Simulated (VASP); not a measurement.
# RbLuO2 (R-3m) in VASP: single point with LDA

Aim: the single point of RbLuO2 with LDA.

All numbers are computed with VASP 6.6.1; they aren't measurements. Logs are shortened: lines on timing, memory, paths and dates and some standing lists are left out, and cuts for length are marked.

## 1. The cell of the first run

Symmetry: R-3m, No. 166, trigonal system. The conventional cell has a = 3.435 Å, b = 3.435 Å, c = 19.345 Å, α = 90.00°, β = 90.00°, γ = 120.00°. Rb (site symmetry -3m) has 6 O at 2.91 Å and 6 Rb at 3.43 Å and 6 Lu at 3.79 Å within 3.8 Å. Lu (site symmetry -3m) has 6 O at 2.26 Å within 3.0 Å. Within 3.0 Å of O (site symmetry 3m) lie 3 Lu at 2.26 Å and 3 Rb at 2.91 Å and 3 O at 2.95 Å.

## 2. Single point, LDA

Input file POSCAR:

```
RbLuO2
1.0
    3.4346010000      0.0000000000      0.0000000000
   -1.7173010000      2.9744560000      0.0000000000
    0.0000000000     -1.9829670000      6.4482920000
Rb Lu O
1 1 2
Direct
    0.0000000000      0.0000000000      0.0000000000
    0.5000000000      0.0000000000      0.5000000000
    0.2230000000      0.4460000000      0.6690000000
    0.7770000000      0.5540000000      0.3310000000
```

Input file INCAR.step1:

```
ALGO = Normal
EDIFF = 1E-7
ENCUT = 520
GGA = CA
ISIF = 2
ISMEAR = -1
LASPH = T
LCHARG = T
LREAL = F
LWAVE = F
NBANDS = 31
NELM = 100
PREC = Accurate
SIGMA = 0.1
```

Input file KPOINTS.step1:

```
k-points
0
Gamma
  9 9 9
```

Input file INCAR.step2:

```
ALGO = Normal
EDIFF = 1E-7
ENCUT = 520
GGA = CA
ICHARG = 11
ISIF = 2
ISMEAR = -5
LASPH = T
LCHARG = F
LORBIT = 11
LREAL = F
LWAVE = F
NEDOS = 2001
NELM = 100
PREC = Accurate
SIGMA = 0.1
```

Input file KPOINTS.step2:

```
k-points
0
Gamma
  14 14 14
```

Potentials or basis: VASP PAW PBE potentials, release 64 (Rb_sv, Lu, O).

Run with:

```
$ cat potpaw_PBE.64/Rb_sv/POTCAR potpaw_PBE.64/Lu/POTCAR potpaw_PBE.64/O/POTCAR > POTCAR
$ cp INCAR.step1 INCAR
$ cp KPOINTS.step1 KPOINTS
$ mpirun -np 1 vasp_std > vasp.out
$ cp INCAR.step2 INCAR
$ cp KPOINTS.step2 KPOINTS
$ mpirun -np 1 vasp_std > vasp.out
```

OUTCAR:

```text
EDIFF = 1E-7
   ENCUT = 520
   GGA = CA
   ICHARG = 11
   ISIF = 2
   ISMEAR = -5
   LASPH = T
   LORBIT = 11
   LREAL = F
   NELM = 100
   PREC = Accurate

 ion  position               nearest neighbor table
   1  0.000  0.000  0.000-   4 2.91   3 2.91   3 2.91   4 2.91   3 2.91   4 2.91   2 3.79   2 3.79
                             2 3.79   2 3.79   2 3.79   2 3.79
   2  0.500  0.000  0.500-   3 2.26   4 2.26   4 2.26   3 2.26   3 2.26   4 2.26   1 3.79   1 3.79
                             1 3.79   1 3.79   1 3.79   1 3.79
   3  0.223  0.446  0.669-   2 2.26   2 2.26   2 2.26   1 2.91   1 2.91   1 2.91
   4  0.777  0.554  0.331-   2 2.26   2 2.26   2 2.26   1 2.91   1 2.91   1 2.91

  LATTYP: Found a trigonal (rhomboedric) cell.
 ALAT       =     6.7463058691
 COS(alpha) =     0.8704039974

  Lattice vectors:

 A1 = (  -1.7173010000,   0.9914890000,   6.4482920000)
 A2 = (   0.0000000000,  -1.9829670000,   6.4482920000)
 A3 = (   1.7173000000,   0.9914890000,   6.4482920000)

Analysis of symmetry for initial positions (statically):
=====================================================================
 Subroutine PRICEL returns:
 Original cell was already a primitive cell.

 Routine SETGRP: Setting up the symmetry group for a
 trigonal (rhombohedral) supercell.

 Subroutine GETGRP returns: Found 12 space group operations
 (whereof 12 operations were pure point group operations)
 out of a pool of 12 trial point group operations.

The static configuration has the point symmetry D_3d.

Analysis of symmetry for dynamics (positions and initial velocities):
=====================================================================
 Subroutine PRICEL returns:
 Original cell was already a primitive cell.

 Routine SETGRP: Setting up the symmetry group for a
 trigonal (rhombohedral) supercell.

 Subroutine GETGRP returns: Found 12 space group operations
 (whereof 12 operations were pure point group operations)
 out of a pool of 12 trial point group operations.

The dynamic configuration has the point symmetry D_3d.

 Subroutine INISYM returns: Found 12 space group operations
 (whereof 12 operations are pure point group operations),
 and found     1 'primitive' translations

----------------------------------------------------------------------------------------

                                     Primitive cell

  volume of cell :      65.8762
[... 104 lines left out ...]
   TEBEG  =    0.0;   TEEND  =   0.0 temperature during run
   PSTRESS=    0.0 pullay stress
   NELECT =      46.0000    total number of electrons
   NUPDOWN=      -1.0000    fix difference up-down
   EMIN   =  10.00;   EMAX   =-10.00  energy-range for DOS
   EFERMI =   0.00;   METHOD = LEGACY
   ISMEAR =    -5;   SIGMA  =   0.10  broadening in eV -4-tet -1-fermi 0-gaus
   EFERMI_NEDOS =   21; number of points for ismear=-14 and -15
   IALGO  =     38    algorithm
   IMIX   =      4    mixing-type and parameters
     AMIX     =   0.40;   BMIX     =  1.00
     AMIX_MAG =   1.60;   BMIX_MAG =  1.00
  volume/ion in A,a.u.               =      16.47       111.14
  Fermi-wavevector in a.u.,A,eV,Ry     =   1.452395  2.744628 28.700807  2.109450
  Thomas-Fermi vector in A             =   2.569781
   LORBIT       =     11    0 simple, 1 ext, 2 COOP (PROOUT), +10 PAW based schemes
   GGA     = CA    functional components
   LHFCALC =     F    Hartree Fock is set to
   AEXX    =    0.0000 exact exchange contribution
   IVDW    =     0    specifies the selected vdW correction
   LEPSILON=     F    determine dielectric tensor
   LRPA    =     F    only Hartree local field effects (RPA)
 non-spin polarized calculation
 Fermi weights with tetrahedron method with Bloechl corrections
  energy-cutoff  :      520.00
  volume of cell :       65.88
 maximum number of plane-waves:      1798
 NGX is ok and might be reduce to    28

 number of electron      46.0000015 magnetization

 Free energy of the ion-electron system (eV)
  ---------------------------------------------------
  ext. energy  EPLUGINS =         0.00000000
  ---------------------------------------------------
  free energy    TOTEN  =       -29.01895489 eV

  energy without entropy =      -29.01895489  energy(sigma->0) =      -29.01895489

 E-fermi :   1.0557     XC(G=0): -10.9880

 val. band max:        1.0338820752   @ k =   0.0000   0.0000   0.0000
 cond. band min:       4.1198524026   @ k =   0.0000   0.0000   0.0000
 fundamental gap:      3.0859703274
 Fermi energy:         1.0557304848

 k-point     1 :       0.0000    0.0000    0.0000
  band No.  band energies     occupation
      1     -51.8984      2.00000
      2     -24.9560      2.00000
      3     -23.1737      2.00000
      4     -22.6083      2.00000
      5     -22.6082      2.00000
      6     -14.9490      2.00000
[... 709 lines left out ...]
     26       6.9940      0.00000
     27       7.5247      0.00000

 [... further k-points ...]

------------------------ aborting loop because EDIFF is reached ----------------------------------------

  FORCE on cell =-STRESS in cart. coord.  units (eV):
  Direction    XX          YY          ZZ          XY          YZ          ZX
  --------------------------------------------------------------------------------------
  -------------------------------------------------------------------------------------
  Total       -2.5663160     -2.5663234     -1.5906604      0.0000004     -0.0000009      0.0000001
  in kB      -62.4154595    -62.4156392    -38.6865067      0.0000105     -0.0000220      0.0000020
  external PRESSURE =     -54.5058685 kB  Pullay stress =       0.0000000 kB

 VOLUME and BASIS-vectors are now :
 -----------------------------------------------------------------------------
  energy-cutoff  :      520.00
  volume of cell :       65.88
      direct lattice vectors                 reciprocal lattice vectors
     3.434601000  0.000000000  0.000000000     0.291154635  0.168098014  0.051693195
    -1.717301000  2.974456000  0.000000000     0.000000000  0.336195930  0.103386359
     0.000000000 -1.982967000  6.448292000     0.000000000  0.000000000  0.155079826

 POSITION                                       TOTAL-FORCE (eV/Angst)
 -----------------------------------------------------------------------------------
      0.00000      0.00000      0.00000        -0.000000      0.000000      0.000000
      1.71730     -0.99148      3.22415         0.000000      0.000000      0.000000
     -0.00000      0.00000      4.31391        -0.000000      0.000000      0.208145
      1.71730      0.99149      2.13438         0.000000     -0.000000     -0.208145
 -----------------------------------------------------------------------------------
    total drift:                                0.000000     -0.000000      0.000000

  FREE ENERGIE OF THE ION-ELECTRON SYSTEM (eV)
  ---------------------------------------------------
  free  energy   TOTEN  =       -29.0189548939 eV

  energy  without entropy=      -29.0189548939  energy(sigma->0) =      -29.01895489

 total charge

# of ion       s       p       d       f       tot
--------------------------------------------------
    1        1.943   5.353   0.051   0.000   7.347
    2        2.222   6.141   0.895  14.147  23.405
    3        1.540   3.431   0.000   0.000   4.971
    4        1.540   3.431   0.000   0.000   4.971
--------------------------------------------------
tot          7.244  18.357   0.946  14.147  40.693
```

OUTCAR.step1:

```text
EDIFF = 1E-7
   ENCUT = 520
   GGA = CA
   ISIF = 2
[... 1048 lines left out ...]
      0.00000      0.00000      0.00000         0.000000      0.000000      0.000000
      1.71730     -0.99148      3.22415         0.000000      0.000000      0.000000
     -0.00000      0.00000      4.31391        -0.000000      0.000000      0.208372
      1.71730      0.99149      2.13438         0.000000     -0.000000     -0.208372
 -----------------------------------------------------------------------------------
    total drift:                                0.000000     -0.000000      0.000000

  FREE ENERGIE OF THE ION-ELECTRON SYSTEM (eV)
  ---------------------------------------------------
  free  energy   TOTEN  =       -29.0184978666 eV

  energy  without entropy=      -29.0184978177  energy(sigma->0) =      -29.01849784
```

It took 17 min on 1 thread of Intel Xeon 8259CL, shared host; peak memory 0.59 GiB.

Results:

```yaml
Valence_electrons_inside_the_program's_atomic_spheres: Rb 7.35; Lu 23.41; O 4.97
```

Caveat: the PAW data sets were made with another functional, which shifts forces and pressure a little; spin-orbit coupling is left out, which moves the levels of the heavy elements.
